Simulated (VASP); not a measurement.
# KNaCl2 (R-3m) in VASP: further runs, part 2 of 2

VASP 6.6.1. The steps go on from the part before.

### 4 Single point, PBEsol

The input, INCAR:

```
SYSTEM = KNaCl2
PREC = Accurate ; ENCUT = 520
EDIFF = 1E-6 ; ISMEAR = -1
SIGMA = 0.35 ; LREAL = .FALSE.
LASPH = .TRUE. ; NELM = 80
ALGO = Normal ; ISIF = 2
LWAVE = .FALSE. ; LCHARG = .FALSE.
GGA = PS ; NBANDS = 23
```

The input, KPOINTS:

```
regular mesh
0
G
  6 6 6
  0 0 0
```

The input, POSCAR:

```
KNaCl2
1.0
    2.0403755157      1.1780113533      7.2083746469
   -2.0403755157      1.1780113533      7.2083746469
    0.0000000000     -2.3560227065      7.2083746469
K Na Cl
1 1 2
Direct
    0.5000000000      0.5000000000      0.5000000000
    0.0000000000      0.0000000000      0.0000000000
    0.7493199689      0.7493199689      0.7493199689
    0.2506800311      0.2506800311      0.2506800311
```

Potentials or basis: VASP PAW PBE potentials, release 64 (K_sv, Na_pv, Cl).

On the command line:

```console
$ cat potpaw_PBE.64/K_sv/POTCAR potpaw_PBE.64/Na_pv/POTCAR potpaw_PBE.64/Cl/POTCAR > POTCAR
$ mpirun -np 1 vasp_std > vasp.out
```

OUTCAR:

```text
SYSTEM = KNaCl2
   PREC = Accurate
   ENCUT = 520
   EDIFF = 1E-6
   ISMEAR = -1
   LREAL = .FALSE.
   LASPH = .TRUE.
   NELM = 80
   ISIF = 2
   GGA = PS

 ion  position               nearest neighbor table
   1  0.500  0.500  0.500-   4 2.98   4 2.98   3 2.98   3 2.98   4 2.98   3 2.98
   2  0.000  0.000  0.000-
   3  0.749  0.749  0.749-   1 2.98   1 2.98   1 2.98
   4  0.251  0.251  0.251-   1 2.98   1 2.98   1 2.98

  LATTYP: Found a trigonal (rhomboedric) cell.
[... 822 lines left out ...]
  Direction    XX          YY          ZZ          XY          YZ          ZX
  --------------------------------------------------------------------------------------
  -------------------------------------------------------------------------------------
  Total        0.6618882      0.6618882     -0.2718217      0.0000000     -0.0000000      0.0000000
  in kB       10.2011009     10.2011009     -4.1893486      0.0000000     -0.0000000      0.0000000
  external PRESSURE =       5.4042844 kB  Pullay stress =       0.0000000 kB

 VOLUME and BASIS-vectors are now :
 -----------------------------------------------------------------------------
  energy-cutoff  :      520.00
  volume of cell :      103.96
      direct lattice vectors                 reciprocal lattice vectors
     2.040375516  1.178011353  7.208374647     0.245052931  0.141481376  0.046242510
    -2.040375516  1.178011353  7.208374647    -0.245052931  0.141481376  0.046242510
     0.000000000 -2.356022707  7.208374647     0.000000000 -0.282962751  0.046242510

 POSITION                                       TOTAL-FORCE (eV/Angst)
 -----------------------------------------------------------------------------------
      0.00000      0.00000     10.81256         0.000000      0.000000     -0.000000
      0.00000      0.00000      0.00000         0.000000      0.000000     -0.000000
      0.00000      0.00000     16.20414         0.000000     -0.000000     -0.599418
      0.00000      0.00000      5.42099         0.000000      0.000000      0.599418
 -----------------------------------------------------------------------------------
    total drift:                                0.000000      0.000000      0.000000

  FREE ENERGIE OF THE ION-ELECTRON SYSTEM (eV)
  ---------------------------------------------------
  free  energy   TOTEN  =       -13.8358958671 eV

  energy  without entropy=      -13.8334821744  energy(sigma->0) =      -13.83468902
```

stdout:

```text
POSCAR found type information on POSCAR K NaCl
 POSCAR found :  3 types and       4 ions
 scaLAPACK will be used
 -----------------------------------------------------------------------------
|                                                                             |
|                                                                             |
|     You enforced a specific xc type in the INCAR file but a different       |
|     I HOPE YOU KNOW WHAT YOU ARE DOING!                                     |
|                                                                             |
 -----------------------------------------------------------------------------

 LDA part: xc-table for (Slater+PW92), standard interpolation
 POSCAR, INCAR and KPOINTS ok, starting setup
 FFT: planning ... GRIDC
 FFT: planning ... GRID_SOFT
 FFT: planning ... GRID
 WAVECAR not read
 entering main loop
```

It took 2.8 min on 1 thread of Intel Xeon Platinum 8488C (Sapphire Rapids), shared host; peak memory 0.45 GiB.

Results:

```yaml
Free_energy: -13.8359 eV
Pressure: 0.5 GPa
Largest_force: 0.599 eV/Å
Band_gap_on_the_k_mesh: 4.87 eV
```

Forces on the atoms (eV/Å):
```
K    0.000  0.000  0.000
Na   0.000  0.000  0.000
Cl   0.000  0.000 -0.599
Cl   0.000  0.000  0.599
```

Caveat: the cell differs from its parent crystal (atoms shifted along a free coordinate, c/a of the conventional cell at fixed volume 5.2993); so wide a smearing shifts energies and pressures; the PAW data sets were made with another functional, which shifts forces and pressure a little. A k mesh can miss the band edges.

### 5 Single point, PBEsol

The input, INCAR:

```
PREC = Accurate
ENCUT = 520
EDIFF = 1E-6
ISMEAR = -1
SIGMA = 0.35
LREAL = False
LASPH = True
NELM = 80
ALGO = Normal
ISIF = 2
LWAVE = False
LCHARG = False
GGA = PS
NBANDS = 23
```

The input, KPOINTS:

```
Automatic mesh
0
Gamma
  6 6 6
```

The input, POSCAR:

```
KNaCl2
1.0
    2.1865949954      1.2624312092      6.2765480479
   -2.1865949954      1.2624312092      6.2765480479
    0.0000000000     -2.5248624184      6.2765480479
K Na Cl
1 1 2
Direct
    0.5000000000      0.5000000000      0.5000000000
    0.0000000000      0.0000000000      0.0000000000
    0.7452938125      0.7452938125      0.7452938125
    0.2547061875      0.2547061875      0.2547061875
```

On the command line:

```console
$ cat potpaw_PBE.64/K_sv/POTCAR potpaw_PBE.64/Na_pv/POTCAR potpaw_PBE.64/Cl/POTCAR > POTCAR
$ mpirun -np 1 vasp_std > vasp.out
```

Wall time 1.9 min (1 thread of Intel Xeon Platinum 8488C (Sapphire Rapids), shared host); peak memory 0.37 GiB.

It converged, with:

```
Free energy            : -13.8708 eV
Pressure               : 0.2 GPa
Largest force          : 0.265 eV/Å
Band gap on the k mesh : 4.72 eV
```

Forces on the atoms (eV/Å):
```
K    0.000  0.000  0.000
Na   0.000  0.000  0.000
Cl   0.000  0.000 -0.265
Cl   0.000  0.000  0.265
```

Stress tensor (GPa, compression positive):
```
-0.44  0.00  0.00
 0.00 -0.44  0.00
 0.00  0.00  1.34
```

Levels at points of the mesh, in eV from the valence-band top:
| k point | band 12 | band 13 | band 14 | band 15 | band 16 | band 17 | band 18 | band 19 |
| --- | --- | --- | --- | --- | --- | --- | --- | --- |
| (0.00, 0.00, 0.00) | -0.78 | -0.30 | -0.30 | 0.00 | 4.72 | 6.95 | 8.45 | 8.45 |
| (0.50, 0.00, 0.00) | -0.87 | -0.85 | -0.53 | -0.49 | 7.00 | 7.51 | 8.30 | 9.13 |
| (0.50, 0.50, 0.00) | -0.79 | -0.57 | -0.40 | -0.34 | 6.53 | 7.16 | 7.65 | 9.22 |
| (0.50, 0.50, 0.50) | -0.59 | -0.59 | -0.51 | -0.51 | 6.10 | 6.31 | 8.08 | 8.64 |

Caveat: the cell differs from its parent crystal (atoms shifted along a free coordinate, c/a of the conventional cell at fixed volume 4.3057); so wide a smearing shifts energies and pressures; the PAW data sets were made with another functional, which shifts forces and pressure a little. A k mesh can miss the band edges.

### 6 Single point, PBEsol (25.99 Å³/atom, c/a of the conventional cell at fixed volume 3.9745)

The input, INCAR:

```
SYSTEM = KNaCl2
PREC = Accurate
ENCUT = 520
EDIFF = 1E-6
ISMEAR = -1
SIGMA = 0.35
LREAL = .False.
LASPH = .True.
NELM = 100
ALGO = Normal
ISIF = 2
LWAVE = .False.
LCHARG = .True.
GGA = PS
LELF = .True.
LVHAR = .True.
NBANDS = 23
```

The input, KPOINTS:

```
regular mesh
0
Gamma
  6 6 6
  0 0 0
```

The input, POSCAR:

```
KNaCl2
1.0
    2.2457191291      1.2965665437      5.9504071192
   -2.2457191291      1.2965665437      5.9504071192
    0.0000000000     -2.5931330875      5.9504071192
K Na Cl
1 1 2
Direct
    0.5000000000      0.5000000000      0.5000000000
    0.0000000000      0.0000000000      0.0000000000
    0.7412724837      0.7412724837      0.7412724837
    0.2587275163      0.2587275163      0.2587275163
```

Potentials or basis: VASP PAW PBE potentials, release 64 (K_sv, Na_pv, Cl).

On the command line:

```console
$ cat potpaw_PBE.64/K_sv/POTCAR potpaw_PBE.64/Na_pv/POTCAR potpaw_PBE.64/Cl/POTCAR > POTCAR
$ mpirun -np 1 vasp_std > vasp.out
```

It took 98 s on 1 thread of Intel Xeon Platinum 8488C (Sapphire Rapids), shared host; peak memory 0.34 GiB.

Results (log left out):

```yaml
Free_energy: -13.8188 eV
Pressure: -0.2 GPa
Largest_force: 0.022 eV/Å
Band_gap_on_the_k_mesh: 4.54 eV
```

Forces in eV/Å, atoms in the order of the input:
```
K    0.000  0.000  0.000
Na   0.000  0.000  0.000
Cl   0.000  0.000 -0.022
Cl   0.000  0.000  0.022
```

Stress tensor (GPa, compression positive):
```
-0.97  0.00  0.00
 0.00 -0.97  0.00
 0.00  0.00  1.38
```

Levels at points of the mesh, in eV from the valence-band top:
```
           k point  band 13  band 14  band 15  band 16  band 17  band 18
(0.00, 0.00, 0.00)    -0.41    -0.41     0.00     4.54     6.82     8.13
(0.50, 0.00, 0.00)    -0.85    -0.56    -0.56     6.94     7.27     8.08
(0.50, 0.50, 0.00)    -0.60    -0.34    -0.29     6.31     7.04     7.69
(0.50, 0.50, 0.50)    -0.73    -0.69    -0.69     6.05     6.26     7.85
```

Caveat: the cell differs from its parent crystal (c/a of the conventional cell at fixed volume 3.9745); so wide a smearing shifts energies and pressures; the PAW data sets were made with another functional, which shifts forces and pressure a little. A k mesh can miss the band edges.

### 7 The runs side by side

| cell | gap on the mesh (eV) | pressure (GPa) | largest force (eV/Å) |
| --- | --- | --- | --- |
| a = 7.584 Å, angles 31.2°, 4 atoms, atomic positions A | 4.89 | -0.1 | 0.01 |
| a = 6.765 Å, angles 37.7°, 4 atoms, atomic positions B | 4.68 | 0.8 | 0.73 |
| a = 7.584 Å, angles 31.2°, 4 atoms, atomic positions C | 4.87 | 0.5 | 0.60 |
| a = 6.765 Å, angles 37.7°, 4 atoms, atomic positions D | 4.72 | 0.2 | 0.26 |
| a = 6.491 Å, angles 40.5°, 4 atoms, atomic positions A | 4.54 | -0.2 | 0.02 |

Alike in all rows: task single point; level PBEsol; potentials or basis VASP PAW PBE potentials, release 64 (K_sv, Na_pv, Cl); no spin polarisation; k mesh 6 × 6 × 6; cutoff (eV) 520; smearing fermi-dirac 0.35 eV.

Caveats: so wide a smearing shifts energies and pressures; the PAW data sets were made with another functional, which shifts forces and pressure a little.

Absolute energies hang on the potentials; compare differences alone.
